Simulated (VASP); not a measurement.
**A VASP study of PW (PBEsol): structure first, properties next**

How well does PBEsol reproduce what experiment finds for PW? The cell is relaxed first, and properties follow on it. The steps: full relaxation (PBEsol), second relaxation, density, ELF and potential (PBEsol), bands along the symmetry lines (PBEsol), total and projected DOS (PBEsol) and optical spectrum (PBEsol). The start is a cell from a database of measured crystal structures.

Method: PBEsol; plane waves and PAW (P, W), in VASP 6.6.1.

**Measured values to reproduce.**

“Dimensionality of the superconductivity in the transition metal pnictide WP” (2020, arxiv:2009.07849) reports for WP, MnP-type orthorhombic, by powder X-ray diffraction, Rietveld refinement (crystals grown by chemical vapour transport, 300 K): lattice constant a (a, Pnma setting) 0.57222 ± 6e-05 nm; lattice constant b (b, Pnma setting) 0.32434 ± 9e-05 nm; lattice constant c (c, Pnma setting) 0.6211 ± 6e-05 nm.

## Step 1: Set-up

Before any relaxation, the start is as follows. The structure is orthorhombic, space group Pnma (No. 62). Conventional cell: a = 5.717 Å, b = 3.238 Å, c = 6.219 Å, α = 90.00°, β = 90.00°, γ = 90.00°. P has 5 W at 2.36 to 2.51 Å nearest. Nearest to W lie 5 P at 2.36 to 2.51 Å. Farther neighbours are not listed.

Coordinates:

```xyz
8
Lattice="5.7170 0.0000 0.0000 0.0000 3.2380 0.0000 0.0000 0.0000 6.2190" Properties=species:S:1:pos:R:3 pbc="T T T"
P     4.5736    2.4285    3.8558
P     1.1434    0.8095    2.3632
P     4.0019    0.8095    0.7463
P     1.7151    2.4285    5.4727
W     0.0000    2.4285    1.0883
W     0.0000    0.8095    5.1307
W     2.8585    0.8095    4.1978
W     2.8585    2.4285    2.0212
```

## Step 2: Full relaxation (PBEsol)

The start need not lie at this functional's minimum. ISIF = 3 frees volume, shape and positions, and EDIFFG sets the threshold on forces and stress at which the search stops. PBEsol restores the gradient expansion of exchange and is tuned for the cells of solids.

INCAR reads:

```
SYSTEM = PW
PREC = Accurate
ENCUT = 400
EDIFF = 1E-06
NELM = 100
ISMEAR = 0
SIGMA = 0.05
LREAL = .FALSE.
ALGO = Normal
GGA = PS
NBANDS = 30
LASPH = .TRUE.
LORBIT = 11
LWAVE = .FALSE.
LCHARG = .FALSE.
KPAR = 4
IBRION = 2
NSW = 60
ISIF = 3
EDIFFG = -0.01
```

POSCAR reads:

```
PW
1.0
    5.7170000000      0.0000000000      0.0000000000
    0.0000000000      3.2380000000      0.0000000000
    0.0000000000      0.0000000000      6.2190000000
P W
4 4
Direct
    0.8000000000      0.7500000000      0.6200000000
    0.2000000000      0.2500000000      0.3800000000
    0.7000000000      0.2500000000      0.1200000000
    0.3000000000      0.7500000000      0.8800000000
    0.0000000000      0.7500000000      0.1750000000
    0.0000000000      0.2500000000      0.8250000000
    0.5000000000      0.2500000000      0.6750000000
    0.5000000000      0.7500000000      0.3250000000
```

KPOINTS reads:

```
Automatic mesh
0
Gamma
5 8 5
0 0 0
```

The projector-augmented-wave data sets are P and W (PBE family, release 64).

The run is started by

```sh
$ mpirun -np 4 vasp_std
```

Output:

```text
[banner, memory and clock lines left out]
running    4 mpi-ranks, on    1 nodes
 distrk:  each k-point on    1 cores,    4 groups
 distr:  one band on    1 cores,    1 groups

 POSCAR found type information on POSCAR P W
 POSCAR found :  2 types and       8 ions
|                                                                             |
|               ----> ADVICE to this user running VASP <----                  |
|                                                                             |
|     You enforced a specific xc type in the INCAR file but a different       |
|     [... a line on the potential file left out ...]
|     I HOPE YOU KNOW WHAT YOU ARE DOING!                                     |
|                                                                             |

 LDA part: xc-table for (Slater+PW92), standard interpolation
 POSCAR, INCAR and KPOINTS ok, starting setup
 FFT: planning ... GRIDC
 FFT: planning ... GRID_SOFT
 FFT: planning ... GRID
 WAVECAR not read
 entering main loop
       N       E                     dE             d eps       ncg     rms          rms(c)
DAV:   1     0.132510295470E+03    0.13251E+03   -0.16737E+04  2700   0.106E+03
DAV:   2    -0.693819975829E+02   -0.20189E+03   -0.19323E+03  3350   0.263E+02
DAV:   3    -0.828090996987E+02   -0.13427E+02   -0.12953E+02  3744   0.595E+01
DAV:   4    -0.831627701008E+02   -0.35367E+00   -0.34945E+00  3602   0.100E+01
DAV:   5    -0.831716217470E+02   -0.88516E-02   -0.88351E-02  3652   0.145E+00    0.564E+01
DAV:   6    -0.802350965657E+02    0.29365E+01   -0.85982E+00  3892   0.123E+01    0.262E+01
DAV:   7    -0.797179764904E+02    0.51712E+00   -0.11858E+00  3300   0.512E+00    0.746E+00
DAV:   8    -0.796976689856E+02    0.20308E-01   -0.17278E-01  3754   0.207E+00    0.832E-01
DAV:   9    -0.796916686296E+02    0.60004E-02   -0.13369E-02  3300   0.541E-01    0.523E-01
DAV:  10    -0.796911560431E+02    0.51259E-03   -0.65027E-03  3674   0.351E-01    0.165E-01
DAV:  11    -0.796911241320E+02    0.31911E-04   -0.56549E-04  3528   0.107E-01    0.849E-02
DAV:  12    -0.796911313487E+02   -0.72167E-05   -0.55758E-05  3296   0.358E-02    0.444E-02
DAV:  13    -0.796911244406E+02    0.69081E-05   -0.39448E-05  3326   0.274E-02    0.588E-03
DAV:  14    -0.796911242956E+02    0.14500E-06   -0.29878E-06  2640   0.100E-02
   1 F= -.79691124E+02 E0= -.79688347E+02  d E =-.796911E+02
 curvature:   0.00 expect dE= 0.000E+00 dE for cont linesearch  0.000E+00
 trial: gam= 0.00000 g(F)=  0.175E+01 g(S)=  0.246E+01 ort = 0.000E+00 (trialstep = 0.100E+01)
 search vector abs. value=  0.421E+01
 bond charge predicted
       N       E                     dE             d eps       ncg     rms          rms(c)
DAV:   1    -0.808193089164E+02   -0.11282E+01   -0.13732E+02  2700   0.552E+01    0.222E+01
DAV:   2    -0.796373312611E+02    0.11820E+01   -0.49416E+00  3406   0.110E+01    0.143E+01
DAV:   3    -0.790023001183E+02    0.63503E+00   -0.11642E+00  3422   0.466E+00    0.286E+00
DAV:   4    -0.789801544926E+02    0.22146E-01   -0.86536E-02  3800   0.129E+00    0.613E-01
DAV:   5    -0.789801117652E+02    0.42727E-04   -0.42981E-03  3562   0.311E-01    0.220E-01
DAV:   6    -0.789801542770E+02   -0.42512E-04   -0.21371E-04  4064   0.662E-02    0.640E-02
DAV:   7    -0.789801544380E+02   -0.16091E-06   -0.17515E-05  3534   0.177E-02    0.100E-02
DAV:   8    -0.789801544400E+02   -0.19927E-08   -0.26662E-06  2488   0.906E-03
   2 F= -.78980154E+02 E0= -.78975847E+02  d E =0.710970E+00
[... from here on, the cycles between the ionic steps are left out ...]
   3 F= -.80499098E+02 E0= -.80495378E+02  d E =-.807973E+00
   4 F= -.81357464E+02 E0= -.81354336E+02  d E =-.858367E+00
   5 F= -.81469253E+02 E0= -.81466047E+02  d E =-.970155E+00
   6 F= -.81978898E+02 E0= -.81976267E+02  d E =-.509646E+00
   7 F= -.81978897E+02 E0= -.81976266E+02  d E =-.509645E+00
   8 F= -.82125546E+02 E0= -.82122522E+02  d E =-.146649E+00
   9 F= -.82125937E+02 E0= -.82122824E+02  d E =-.147040E+00
  10 F= -.82153753E+02 E0= -.82151206E+02  d E =-.278166E-01
  11 F= -.82185082E+02 E0= -.82182697E+02  d E =-.591452E-01
  12 F= -.82229290E+02 E0= -.82227125E+02  d E =-.442081E-01
  13 F= -.82239595E+02 E0= -.82237270E+02  d E =-.545128E-01
  14 F= -.82249004E+02 E0= -.82246772E+02  d E =-.940872E-02
  15 F= -.82249004E+02 E0= -.82246774E+02  d E =-.940943E-02
  16 F= -.82248315E+02 E0= -.82246173E+02  d E =0.688860E-03
  17 F= -.82249314E+02 E0= -.82247115E+02  d E =-.309524E-03
  18 F= -.82249314E+02 E0= -.82247114E+02  d E =-.309413E-03
  19 F= -.82249405E+02 E0= -.82247243E+02  d E =-.914603E-04
 trial-energy change:   -0.000091  1 .order   -0.000092   -0.000133   -0.000052
 step:   1.2867(harm=  1.2867)  dis= 0.00158  next Energy=   -82.249423 (dE=-0.110E-03)
 bond charge predicted
       N       E                     dE             d eps       ncg     rms          rms(c)
DAV:   1    -0.822494162326E+02   -0.11065E-04   -0.47739E-03  2712   0.304E-01    0.184E-02
DAV:   2    -0.822494227269E+02   -0.64944E-05   -0.88258E-05  3744   0.476E-02    0.863E-03
DAV:   3    -0.822494219548E+02    0.77209E-06   -0.15952E-06  2636   0.707E-03
  20 F= -.82249422E+02 E0= -.82247284E+02  d E =-.108229E-03
 curvature:  -0.71 expect dE=-0.772E-05 dE for cont linesearch -0.260E-07
 trial: gam= 0.03980 g(F)=  0.816E-05 g(S)=  0.271E-05 ort = 0.262E-05 (trialstep = 0.880E+00)
 search vector abs. value=  0.114E-04
 reached required accuracy - stopping structural energy minimisation
```

It took 2.8 min on 4 MPI ranks of Intel Xeon 6975P-C (Granite Rapids), shared host; peak memory 0.98 GiB; 11 min of CPU time.

Lines that name or quote the potential files are left out of all logs, and their timing lines are given in words.

From OUTCAR (step 2):

```text
ion  position               nearest neighbor table
   1  0.800  0.750  0.620-   6 2.36   6 2.36   7 2.38   7 2.38   8 2.51   5 2.99
   2  0.200  0.250  0.380-   5 2.36   5 2.36   8 2.38   8 2.38   7 2.51   6 2.99
   3  0.700  0.250  0.120-   8 2.36   8 2.36   5 2.38   5 2.38   6 2.51   7 2.99
   4  0.300  0.750  0.880-   7 2.36   7 2.36   6 2.38   6 2.38   5 2.51   8 2.99
   5  0.000  0.750  0.175-   2 2.36   2 2.36   3 2.38   3 2.38   4 2.51   6 2.71   6 2.71   1 2.99
                             8 3.01   8 3.01
   6  0.000  0.250  0.825-   1 2.36   1 2.36   4 2.38   4 2.38   3 2.51   5 2.71   5 2.71   2 2.99
                             7 3.01   7 3.01
   7  0.500  0.250  0.675-   4 2.36   4 2.36   1 2.38   1 2.38   2 2.51   8 2.71   8 2.71   3 2.99
                             6 3.01   6 3.01
   8  0.500  0.750  0.325-   3 2.36   3 2.36   2 2.38   2 2.38   1 2.51   7 2.71   7 2.71   4 2.99
                             5 3.01   5 3.01

  LATTYP: Found a simple orthorhombic cell.
 ALAT       =     3.2380000000
 B/A-ratio  =     1.7655960469
 C/A-ratio  =     1.9206300185

 Subroutine GETGRP returns: Found  8 space group operations
 (whereof  2 operations were pure point group operations)

The static configuration has the point symmetry S_2 .
 The point group associated with its full space group is D_2h.

 Found     45 irreducible k-points:

   k-points           NKPTS =     45   k-points in BZ     NKDIM =     45   number of bands    NBANDS=     30

   dimension x,y,z NGX =    40 NGY =   24 NGZ =   42
   dimension x,y,z NGXF=    80 NGYF=   48 NGZF=   84

   ENCUT  =  400.0 eV  29.40 Ry    5.42 a.u.   9.32  5.28 10.14*2*pi/ulx,y,z

   NELECT =      44.0000    total number of electrons

 k-points in reciprocal lattice and weights: Automatic mesh
   0.00000000  0.00000000  0.00000000       0.005
   0.20000000  0.00000000  0.00000000       0.010
   0.40000000  0.00000000  0.00000000       0.010
   0.00000000  0.12500000  0.00000000       0.010
   0.20000000  0.12500000  0.00000000       0.020
   0.40000000  0.12500000  0.00000000       0.020
   0.00000000  0.25000000  0.00000000       0.010
   0.20000000  0.25000000  0.00000000       0.020
   0.40000000  0.25000000  0.00000000       0.020
[...]
0.20000000  0.50000000  0.40000000       0.020
   0.40000000  0.50000000  0.40000000       0.020

 average (electrostatic) potential at core
       1 -79.7807       2 -79.7807       3 -79.7807       4 -79.7807       5 -35.9825
       6 -35.9825       7 -35.9825       8 -35.9825

 E-fermi :   9.5310

 k-point     1 :       0.0000    0.0000    0.0000
  band No.  band energies     occupation
    ...
     19       8.4366      2.00000
     20       8.5898      2.00000
     21       8.6024      2.00000
     22       8.8155      2.00000
     23       9.0602      2.00000
     24      10.0599      0.00000
     25      10.4796      0.00000
     26      10.6971      0.00000
     27      10.9131      0.00000
     28      11.3153      0.00000
    ...

 k-point     2 :       0.2000    0.0000    0.0000
  band No.  band energies     occupation
    ...
     19       8.2833      2.00000
     20       8.3546      2.00000
     21       8.3985      2.00000
     22       9.3010      2.00000
     23       9.4947      1.69501
     24      10.2116      0.00000
     25      10.2471      0.00000
     26      10.7212      0.00000
     27      10.9912      0.00000
     28      11.4075      0.00000
    ...

 k-point     3 :       0.4000    0.0000    0.0000
  band No.  band energies     occupation
    ...
     18       7.2909      2.00000
     19       8.1590      2.00000
     20       8.2344      2.00000
     21       8.7638      2.00000
     22       9.2635      2.00000
     23       9.7817      0.00000
     24      10.4935      0.00000
     25      10.5036      0.00000
     26      11.1859      0.00000
     27      11.3140      0.00000
    ...

  Total       -0.0100267      0.0033908      0.0183520     -0.0000000      0.0000000      0.0000000
  in kB       -0.1410729      0.0477075      0.2582064     -0.0000000      0.0000000      0.0000000
  external PRESSURE =       0.0549470 kB  Pullay stress =       0.0000000 kB

  energy-cutoff  :      400.00
  volume of cell :      113.87
      direct lattice vectors                 reciprocal lattice vectors
     5.682465186  0.000000000  0.000000000     0.175979961 -0.000000000  0.000000000
     0.000000000  3.219616321  0.000000000    -0.000000000  0.310596015  0.000000000
     0.000000000  0.000000000  6.224224199     0.000000000  0.000000000  0.160662593

 POSITION                                       TOTAL-FORCE (eV/Angst)
 -----------------------------------------------------------------------------------
      4.65505      2.41471      3.51401        -0.002785     -0.000000     -0.001620
      1.02741      0.80490      2.71022         0.002785      0.000000      0.001620
      3.86865      0.80490      0.40190         0.002785      0.000000     -0.001620
      1.81382      2.41471      5.82233        -0.002785     -0.000000      0.001620
      5.60837      2.41471      1.16984         0.003270      0.000000     -0.004607
      0.07410      0.80490      5.05438        -0.003270     -0.000000      0.004607
      2.91533      0.80490      4.28195        -0.003270     -0.000000     -0.004607
      2.76714      2.41471      1.94227         0.003270      0.000000      0.004607
 -----------------------------------------------------------------------------------
    total drift:                               -0.000000     -0.000000      0.000000

  FREE ENERGIE OF THE ION-ELECTRON SYSTEM (eV)
  ---------------------------------------------------
  free  energy   TOTEN  =       -82.2494219548 eV

  energy  without entropy=      -82.2451454061  energy(sigma->0) =      -82.24728368

 reached required accuracy - stopping structural energy minimisation

 total charge
# of ion       s       p       d       tot
------------------------------------------
    1        0.999   1.492   0.000   2.491
    2        0.999   1.492   0.000   2.491
    3        0.999   1.492   0.000   2.491
    4        0.999   1.492   0.000   2.491
    5        0.575   0.706   4.418   5.700
    6        0.575   0.706   4.418   5.700
    7        0.575   0.706   4.418   5.700
    8        0.575   0.706   4.418   5.700
--------------------------------------------------
tot          6.296   8.792  17.673  32.762

[... 3 further parts left out ...]
```

The PAW data sets were made with PBE, which is usual practice but a small mismatch for other functionals. The data set W keeps the semicore shell frozen, which is cheaper and a little less accurate. The run keeps the 8 symmetry operations of its start, so it cannot find a distortion of lower symmetry.

The steps of the relaxation:

```csv
step,energy less that of the first step (eV),largest force (eV/Å),pressure (GPa),volume (Å³)
1,0.0000,2.9698,15.80,115.12
2,0.7110,0.9421,-28.88,140.38
3,-0.8080,1.8132,-8.31,124.88
4,-1.6663,1.1428,-4.13,120.96
5,-1.7781,1.6747,-0.58,119.05
6,-2.2878,0.9548,1.15,115.41
7,-2.2878,0.9550,1.15,115.41
8,-2.4344,0.3815,-4.50,116.77
9,-2.4348,0.3936,-4.21,116.69
10,-2.4626,0.4768,5.31,112.11
11,-2.4940,0.4368,1.12,113.98
12,-2.5382,0.1855,0.48,113.99
13,-2.5485,0.1577,0.06,113.99
14,-2.5579,0.0262,-0.42,114.07
15,-2.5579,0.0267,-0.43,114.07
16,-2.5572,0.0254,0.90,113.51
17,-2.5582,0.0242,0.05,113.87
18,-2.5582,0.0243,0.04,113.87
19,-2.5583,0.0111,0.02,113.87
20,-2.5583,0.0056,0.01,113.87
```

```csv
"conventional cell, symmetrised",before,after,change
a (Å),5.717,5.682,-0.6 %
b (Å),3.238,3.220,-0.6 %
c (Å),6.219,6.224,+0.1 %
volume (Å³/atom),14.39,14.23,-1.1 %
```

The atoms that moved most (Å, as changes of fractional coordinates times the final cell):

```csv
atom,dx,dy,dz,length
P2,-0.109,0.000,0.345,0.362
P3,-0.109,0.000,-0.345,0.362
P4,0.109,0.000,0.345,0.362
P1,0.109,0.000,-0.345,0.362
W8,-0.074,0.000,-0.081,0.109
W6,0.074,0.000,-0.081,0.109
W5,-0.074,0.000,0.081,0.109
W7,0.074,0.000,0.081,0.109
```

The relaxed structure:

```
P W
1.0
     5.68247    0.00000    0.00000
     0.00000    3.21962    0.00000
     0.00000    0.00000    6.22422
P W
4 4
Direct
  0.81920 0.75000 0.56457
  0.18080 0.25000 0.43543
  0.68080 0.25000 0.06457
  0.31920 0.75000 0.93543
  0.98696 0.75000 0.18795
  0.01304 0.25000 0.81205
  0.51304 0.25000 0.68795
  0.48696 0.75000 0.31205
```

Numbers from this step:

```yaml
electrons: 44
bands: 30
irreducible_k_points: 45
symmetry_operations: 8
free_energy_toten: -82.2494 eV
energy_at_zero_smearing: -82.2473 eV
fermi_energy: 9.531 eV
pressure: 0.005495 GPa
metallic: yes
scf_cycles_over_all_ionic_steps: 131
```

It ends with a largest force of 0.006 eV/Å and a pressure of 0.01 GPa. The volume lies -1.1 % from that of the database's start, which holds the thermal and zero-point expansion of its experiment.

[end of part 1 of 4]

[Lines on the potential files, build, host, timing and source positions are cut from VASP's logs without a mark.]

[Logs are printed without paths, hosts, clocks, repeated set-up lines and the standing remarks that a program may print on its own settings, such as how far it seeks lower states.]

[Hosts, paths, dates, database ids (printed as entryN), source tags and the programs' standing remarks are cut or masked in the printed files.]

[A measured line is paired with the nearest computed mode of its activity, which favours agreement.]

[In band tables of VASP the shares of atoms and orbitals are scaled to a sum of 1 inside the atoms' spheres.]
